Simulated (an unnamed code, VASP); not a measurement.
## Cs: VASP beside the unnamed code

Wanted: the spread between two codes on one cell, functional and k mesh. The cell is taken from a series of VASP runs on this material, whose earlier steps may have relaxed, scaled or displaced it; both programs get it as it stands.

Calculated with the unnamed code; plane waves, with VASP 6.6.1 beside it; band structure at PBE.

**1. The structure**

The structure is cubic, space group Im-3m (No. 229). Conventional cell: a = 5.901 Å, b = 5.901 Å, c = 5.901 Å, α = 90.00°, β = 90.00°, γ = 90.00°.

**2. VASP: band structure, PBE**

With cell and atoms fixed, the geometry can't cause a difference; cores, projectors, grids and the points listed under the comparison can.

Lines of VASP's logs that name or quote its potential files are left out.

INCAR

```
SYSTEM = Cs
PREC = Accurate
ENCUT = 400
EDIFF = 1E-06
NELM = 100
ISMEAR = -1
SIGMA = 0.05
LREAL = .FALSE.
ALGO = Normal
GGA = PE
NBANDS = 15
LORBIT = 11
LWAVE = .FALSE.
LCHARG = .FALSE.
KPAR = 2
```

POSCAR

```
Cs
1.0
   -2.9503482043      2.9503482043      2.9503482043
    2.9503482043     -2.9503482043      2.9503482043
    2.9503482043      2.9503482043     -2.9503482043
Cs
1
Direct
    0.0000000000      0.0000000000      0.0000000000
```

KPOINTS

```
Automatic mesh
0
Gamma
5 5 5
0 0 0
```

KPOINTS_OPT

```
Line mode
16
Line-mode
Reciprocal
  0.00000000   0.00000000   0.00000000 GAMMA
  0.50000000  -0.50000000   0.50000000 H

  0.50000000  -0.50000000   0.50000000 H
  0.00000000   0.00000000   0.50000000 N

  0.00000000   0.00000000   0.50000000 N
  0.00000000   0.00000000   0.00000000 GAMMA

  0.00000000   0.00000000   0.00000000 GAMMA
  0.25000000   0.25000000   0.25000000 P

  0.25000000   0.25000000   0.25000000 P
  0.50000000  -0.50000000   0.50000000 H

  0.25000000   0.25000000   0.25000000 P
  0.00000000   0.00000000   0.50000000 N
```

The projector-augmented-wave data sets are Cs_sv (PBE family, release 64).

On the command line:

```sh
$ mpirun -np 2 vasp_std
```

Numbers of over 12 decimals in the logs are rounded to 6 here.

The log of the run:

```text
[banner, memory and clock lines left out]
running    2 mpi-ranks, on    1 nodes
 distrk:  each k-point on    1 cores,    2 groups
 distr:  one band on    1 cores,    1 groups

 POSCAR found type information on POSCAR Cs
 POSCAR found :  1 types and       1 ions
 LDA part: xc-table for (Slater+PW92), standard interpolation
 POSCAR, INCAR and KPOINTS ok, starting setup
 FFT: planning ... GRIDC
 FFT: planning ... GRID_SOFT
 FFT: planning ... GRID
 WAVECAR not read
 entering main loop
       N       E                     dE             d eps       ncg     rms          rms(c)
DAV:   1     0.399475548603E+02    0.39948E+02   -0.24747E+03   300   0.342E+02
DAV:   2     0.281599101330E+01   -0.37132E+02   -0.35645E+02   398   0.760E+01
DAV:   3    -0.814902722475E+00   -0.36309E+01   -0.36236E+01   349   0.262E+01
DAV:   4    -0.850619576018E+00   -0.35717E-01   -0.35714E-01   384   0.306E+00
DAV:   5    -0.850782435912E+00   -0.16286E-03   -0.16286E-03   363   0.218E-01    0.142E-01
DAV:   6    -0.850548198552E+00    0.23424E-03   -0.13914E-03   405   0.135E-01    0.901E-02
DAV:   7    -0.851032839660E+00   -0.48464E-03   -0.25861E-03   335   0.190E-01    0.409E-02
DAV:   8    -0.851166061668E+00   -0.13322E-03   -0.12872E-04   370   0.481E-02    0.371E-03
DAV:   9    -0.851167273000E+00   -0.12113E-05   -0.23772E-06   363   0.605E-03    0.255E-03
DAV:  10    -0.851166404179E+00    0.86882E-06   -0.65265E-07   377   0.271E-03
   1 F= -.85116640E+00 E0= -.84499186E+00  d E =-.123491E-01
 Start KPOINTS_OPT (optional k-point list driver)
k-point batch [1-10\96]
       N       E                     dE             ncg
DAV:   1    -0.589461285242E+03   -0.14009E+04      300
DAV:   2    -0.101318840094E+04   -0.42373E+03      385
DAV:   3    -0.105103625849E+04   -0.37848E+02      391
DAV:   4    -0.105141676042E+04   -0.38050E+00      370
DAV:   5    -0.105141861313E+04   -0.18527E-02      384
DAV:   6    -0.105141862456E+04   -0.11432E-04      356
DAV:   7    -0.105141862464E+04   -0.77667E-07      304
[...]
k-point batch [91-96\96]
       N       E                     dE             ncg
DAV:   1     0.393626919855E+03   -0.14670E+04      180
DAV:   2     0.159742657680E+03   -0.23388E+03      229
DAV:   3     0.138898426722E+03   -0.20844E+02      222
DAV:   4     0.138705299903E+03   -0.19313E+00      229
DAV:   5     0.138704369747E+03   -0.93016E-03      250
DAV:   6     0.138704364164E+03   -0.55837E-05      215
DAV:   7     0.138704364121E+03   -0.42992E-07      236
```

OUTCAR, selected parts (step 2):

```text
ion  position               nearest neighbor table
   1  0.000  0.000  0.000-

  LATTYP: Found a body centered cubic cell.
 ALAT       =     5.9006964086

 Subroutine GETGRP returns: Found 48 space group operations
 (whereof 48 operations were pure point group operations)

The static configuration has the point symmetry O_h .

 Found     10 irreducible k-points:

   k-points           NKPTS =     10   k-points in BZ     NKDIM =     10   number of bands    NBANDS=     15

   dimension x,y,z NGX =    36 NGY =   36 NGZ =   36
   dimension x,y,z NGXF=    72 NGYF=   72 NGZF=   72

   ENCUT  =  400.0 eV  29.40 Ry    5.42 a.u.   8.33  8.33  8.33*2*pi/ulx,y,z

   NELECT =       9.0000    total number of electrons

 k-points in reciprocal lattice and weights: Automatic mesh
   0.00000000  0.00000000  0.00000000       0.008
   0.20000000  0.00000000  0.00000000       0.096
   0.40000000  0.00000000  0.00000000       0.096
   0.20000000  0.20000000  0.00000000       0.192
   0.40000000  0.20000000  0.00000000       0.192
   0.20000000  0.20000000  0.20000000       0.064
  -0.20000000  0.20000000  0.20000000       0.048
  -0.40000000  0.40000000  0.20000000       0.192
  -0.40000000 -0.40000000  0.20000000       0.064
  -0.40000000  0.40000000  0.40000000       0.048

 average (electrostatic) potential at core
       1 -52.7867

 E-fermi :   0.8169

 k-point     1 :       0.0000    0.0000    0.0000
  band No.  band energies     occupation
      1     -23.0482      2.00000
      2      -9.7711      2.00000
      3      -9.7711      2.00000
      4      -9.7711      2.00000
      5      -1.0400      2.00000
      6       3.3122      0.00000
      7       3.3122      0.00000
      8       3.3122      0.00000
      9       4.2532      0.00000
     10       4.2532      0.00000
    ...

 k-point     2 :       0.2000    0.0000    0.0000
  band No.  band energies     occupation
      1     -23.0443      2.00000
      2      -9.8427      2.00000
      3      -9.7938      2.00000
      4      -9.7713      2.00000
      5      -0.5650      2.00000
      6       2.7664      0.00000
      7       2.8991      0.00000
      8       3.8094      0.00000
      9       4.0283      0.00000
     10       4.2202      0.00000
    ...

 k-point     3 :       0.4000    0.0000    0.0000
  band No.  band energies     occupation
      1     -23.0379      2.00000
      2      -9.9532      2.00000
      3      -9.8301      2.00000
      4      -9.7718      2.00000
      5       0.4736      1.99791
      6       1.9124      0.00000
      7       2.4436      0.00000
      8       4.2005      0.00000
      9       4.5382      0.00000
     10       5.1894      0.00000
    ...

  Total        0.1850451      0.1850451      0.1850451     -0.0000000      0.0000000      0.0000000
  in kB        2.8860795      2.8860795      2.8860795     -0.0000000      0.0000000      0.0000000
  external PRESSURE =       2.8860795 kB  Pullay stress =       0.0000000 kB

  energy-cutoff  :      400.00
  volume of cell :      102.73
      direct lattice vectors                 reciprocal lattice vectors
    -2.950348204  2.950348204  2.950348204     0.000000000  0.169471522  0.169471522
     2.950348204 -2.950348204  2.950348204     0.169471522  0.000000000  0.169471522
     2.950348204  2.950348204 -2.950348204     0.169471522  0.169471522  0.000000000

 POSITION                                       TOTAL-FORCE (eV/Angst)
 -----------------------------------------------------------------------------------
      0.00000      0.00000      0.00000        -0.000000     -0.000000      0.000000
 -----------------------------------------------------------------------------------
    total drift:                               -0.000000     -0.000000      0.000000

  FREE ENERGIE OF THE ION-ELECTRON SYSTEM (eV)
  ---------------------------------------------------
  free  energy   TOTEN  =        -0.8511664042 eV

  energy  without entropy=       -0.8388173100  energy(sigma->0) =       -0.84499186

 total charge
# of ion       s       p       d       tot
------------------------------------------
    1        1.866   4.677   0.012   6.555

[... 3 further parts left out ...]
```

The run ends at a pressure of 0.29 GPa.

**3. The unnamed code: band structure, PBE**

The unnamed code runs on its default PAW (the set named soft_2) files.

The same cell, functional, mesh and smearing now go to the unnamed code, which takes its cutoff from its data sets.

input.yaml

```yaml
crystal:
  lattice:
    - [-2.9503482043, 2.9503482043, 2.9503482043]
    - [2.9503482043, -2.9503482043, 2.9503482043]
    - [2.9503482043, 2.9503482043, -2.9503482043]
  atoms:
    - { symbol: Cs, position: [0.0, 0.0, 0.0] }
hamiltonian:
  xc: pbe
  pseudopotentials: { kind: paw }
kpoints:
  mp_grid: { grid: [5, 5, 5] }
  band_path:
    path:
      - [0.0, 0.0, 0.0]
      - [0.1, -0.1, 0.1]
      - [0.2, -0.2, 0.2]
      - [0.3, -0.3, 0.3]
      - [0.43333, -0.43333, 0.43333]
      - [0.5, -0.5, 0.5]
      - [0.4, -0.4, 0.5]
      - [0.3, -0.3, 0.5]
      - [0.16667, -0.16667, 0.5]
      - [0.06667, -0.06667, 0.5]
      - [0.0, 0.0, 0.5]
      - [0.0, 0.0, 0.36667]
      - [0.0, 0.0, 0.26667]
      - [0.0, 0.0, 0.16667]
      - [0.0, 0.0, 0.06667]
      - [0.01667, 0.01667, 0.01667]
      - [0.06667, 0.06667, 0.06667]
      - [0.11667, 0.11667, 0.11667]
      - [0.16667, 0.16667, 0.16667]
      - [0.23333, 0.23333, 0.23333]
      - [0.26667, 0.2, 0.26667]
      - [0.31667, 0.05, 0.31667]
      - [0.38333, -0.15, 0.38333]
      - [0.43333, -0.3, 0.43333]
      - [0.48333, -0.45, 0.48333]
      - [0.23333, 0.23333, 0.26667]
      - [0.16667, 0.16667, 0.33333]
      - [0.11667, 0.11667, 0.38333]
      - [0.06667, 0.06667, 0.43333]
      - [0.0, 0.0, 0.5]
    npoints: 1
scf:
  occupations: { method: fermi_dirac, width: 0.05 }
  n_extra_bands: 6
output:
  forces: true
  stress: true
  eigenvalues: true
```

On the command line:

```sh
$ dft run input.yaml --threads 2 --pin off --max-ram 4608MiB --backend cpu --events-out ev --progress --plain --runs-dir out
```

The log of the run:

```text
scf.n_extra_bands = 6 over 5 filled bands (N_el = 9.0): the run solves 11 bands
Engine: dft, aarch64-unknown-linux-gnu
Pseudopotentials: kind: paw
Pseudopotential: Cs, paw, valence charge 9, recommended cutoff 420 eV (normal), Cs.paw
Functional definition: PBE
  parameter kappa = 0.804
  parameter beta = 0.066725
  exchange = pbe_x(kappa = kappa, mu = beta*pi^2/3)
  correlation = pbe_c(beta = beta)
Crystal: 1 atoms, lattice volume = 102.726 Å³
Basis set: ecut = 420 eV, 1985 PW (Γ), exchange–correlation on 72×72×72 points (8 copies of the dense FFT grid, shifted against one another)
Bands: 11, of which v1, the nominal top of the filled ones, is band 5 counted from 1 (4 counted from 0)
Symmetry: 48 space group operations
Space group: Im-3m (ITA 229), of the structure as read, at distance tolerance 4.7e-5 Å
k-points: 10 of 125
Non-local potential: Cs, projectors of the file, l = 0: 3, l = 1: 2, l = 2: 2, l = 3: 2
PAW form: soft (Blöchl's): semilocal exchange-correlation on the pseudo side does not see the compensation charge
PAW one-centre angular grid: Cs, 194 points (default); XC on 64 Gauss nodes
Initial density: superposition of atomic densities (neutral atoms: chi_scale 0, normalization atom), corrected by the library's trained network
Initial wavefunctions: pseudopotential atomic-orbital guess
Functional: x = pbe(κ = 0.804, μ = 0.219515), c = pbe(β = 0.066725)
SCF iter   1: F=—  HF=-5670.764292 eV  |F-HF|=—  |Δ(HF+E_count)|=         —  Δρ=1.49e-4  dr2=1.55e-5  ethr=1.77e-3  ⟨swp⟩=6.3  Hψ=871  notcnv=0  defer=1
preconditioner: auto → none  [insulator: Δε(μ)=0.383 eV  Ē_g=3.642 eV  σ=0.050 eV  W_gap=0.69  n_scr=12 (ndim 8)  ℏωp=3.7 eV  f_vac=0.000  D(μ)=1.67/eV (n_scr^D=12)  ε∞_Penn≈2.0]
SCF iter   2: F=—  HF=-5670.764736 eV  |F-HF|=—  |Δ(HF+E_count)|=   4.44e-4  Δρ=8.91e-5  dr2=1.08e-5  ethr=1.72e-7  ⟨swp⟩=3.5  Hψ=291  notcnv=0  defer=1
SCF iter   3: F=—  HF=-5670.764740 eV  |F-HF|=—  |Δ(HF+E_count)|=   4.39e-6  Δρ=2.87e-5  dr2=1.84e-6  ethr=1.20e-7  ⟨swp⟩=2.0  Hψ=149  notcnv=0  defer=1
iter 4 did not close the SCF: its close was put off for the readings that it lacked (scf_convergence_deferred on its scf_iter line)
SCF iter   4: F=-5670.764740 eV  HF=-5670.764740 eV  |F-HF|=8.07e-8  |Δ(HF+E_count)|=   4.20e-7  Δρ=7.36e-6  dr2=9.82e-8  ethr=2.05e-8  ⟨swp⟩=2.0  Hψ=143  notcnv=0  defer=1
iter 5 did not close the SCF: its close was put off for the readings that it lacked (scf_convergence_deferred on its scf_iter line)
SCF iter   5: F=-5670.764740 eV  HF=-5670.764740 eV  |F-HF|=4.69e-9  |Δ(HF+E_count)|=   8.28e-8  Δρ=4.02e-6  dr2=3.61e-8  ethr=1.09e-9  ⟨swp⟩=2.1  Hψ=144  notcnv=0  defer=1
SCF iter   6: F=-5670.764740 eV  HF=-5670.764740 eV  |F-HF|=1.84e-10  |Δ(HF+E_count)|=   1.07e-8  Δρ=4.47e-7  dr2=2.60e-10  ethr=4.01e-10  ⟨swp⟩=5.3  Hψ=440  notcnv=0
SCF 1 converged in 6 iterations: F = -5670.764740 eV  dr2 = 2.60e-10
  greatest PAW one-centre occupation: 0.930 electrons in one spin orbital (limit 2), on the Cs atom at site 0 (counted from 0), in its partial waves of l = 0
NSCF: frozen V_eff on 30 k-points
SCF converged after 6 iterations
Free energy (F): -5670.764740 eV
Harris-Foulkes:  -5670.764740 eV  (|F-HF|=1.84e-10)
Internal energy: -5670.752388 eV  (E = F + TS)
E sigma→0 (E₀):  -5670.758564 eV
Entropy (-TS):   -0.012351 eV (-12.351 meV/atom)
Fermi energy:    2.803857 eV
--- Per-component energies (eV) ---
  E_band       = -87.157221
  E_kinetic    = 140.998019
  E_local      = -372.225874  (includes V_loc(G=0)·N_el)
  E_nonlocal   = 30.272428
  E_hartree    = 129.704743
  E_xc         = -173.043186
  E_vxc        = -124.767357  (∫ρ·V_xc dr)
  E_paw        = -5066.780854  (= ΣΔE_a)
  E_vpaw       = -20.844036  (= ΣTr[D̂ρ^β])
  E_aug_tail   = -0.000001  (compensation charges beyond the density's cutoff)
  E_ewald      = -359.677663
  E_smearing   = -0.012351  (= −TS)
  E_closure    = -0.000000  (closes the sum)
  Σ components = -5670.764740   (vs F -5670.764740, Δ=0.00e0)
--- Forces (eV/Å), atoms counted from 1 ---
  atom   1  Cs     0.00000000    -0.00000000     0.00000000
  max |Σ_I F_I| component: 6.37e-32 eV/Å
--- Stress (GPa, compression-positive) ---
        0.301365       0.000000      -0.000000
        0.000000       0.301365       0.000000
        0.000000       0.000000       0.301365
  P = ⅓ Tr σ = 0.3014 GPa (3.014 kbar)
--- Band table (eV; the first three rows and the last of 10) ---
  k-point 0: bands = [... 1 lower, -7.7819, -7.7819, -7.7819, 0.9473, 5.2982, 5.2982, 5.2982, 6.2397, ... 2 higher]
  k-point 1: bands = [... 1 lower, -7.8537, -7.8047, -7.7822, 1.4223, 4.7455, 4.8821, 5.7883, 6.0094, ... 2 higher]
  k-point 2: bands = [... 1 lower, -7.9642, -7.8410, -7.7827, 2.4612, 3.8963, 4.4294, 6.1866, 6.5056, ... 2 higher]
  k-point 9: bands = [... 1 lower, -7.9214, -7.9085, -7.9085, 3.2645, 3.4376, 5.5626, 5.6236, 5.6236, ... 2 higher]
```

Elapsed: 1.2 s, on 2 threads of Arm Neoverse V2, shared host; peak memory 0.29 GiB.

**4. Differences**

Known differences besides the potentials themselves: the cutoff is 420 eV in the unnamed code and 400 eV in VASP; VASP leaves aspherical gradient terms in its spheres out (LASPH is not set), the unnamed code keeps them. Total energies have different zeros and are not compared.

Both answers:

```
      quantity  unnamed  VASP  difference
pressure (GPa)    0.30  0.29       +0.01
```

Levels from 3 eV below to 2 eV above the Fermi level differ by 2 meV r.m.s. and 13 meV at most; each VASP level is matched to the nearest of the unnamed code, which flatters the figure a little.

**5. Other set-ups**

Further runs change the set-up of one program: the unnamed code's method, potentials or start, or VASP's data sets, cutoff or form of LDA. The table gives the unnamed code less VASP for each quantity, since a change that brings one quantity closer may part another.

```
                              run  pressure (GPa)
                         as above           0.013
The unnamed code's all-electron LAPW method           0.013
```

The further unnamed-code run took 1.2 s on 2 threads of Arm Neoverse V2, shared host.

**6. What came out**

```yaml
r_m_s_difference_of_levels_near_the_fermi_level_band_structure_pbe: 2.4 meV
```

**Reading.** The r.m.s. difference of levels near the Fermi level is 2.4 meV (band structure, PBE), within the 80 meV picked in this series as the mark of a large difference. For band structure, PBE, no further run moves any of the tabulated differences by more than a quarter of its size. Such differences can come from data sets, numerical settings and the points named under the comparisons, not from the functional's error against experiment.

[Lines on the potential files, build, host, timing and source positions are cut from VASP's logs without a mark.]

[Logs are printed without paths, hosts, clocks, repeated set-up lines and the standing remarks that a program may print on its own settings, such as how far it seeks lower states.]

[Hosts, paths, dates, database ids (printed as entryN), source tags and the programs' standing remarks are cut or masked in the printed files.]
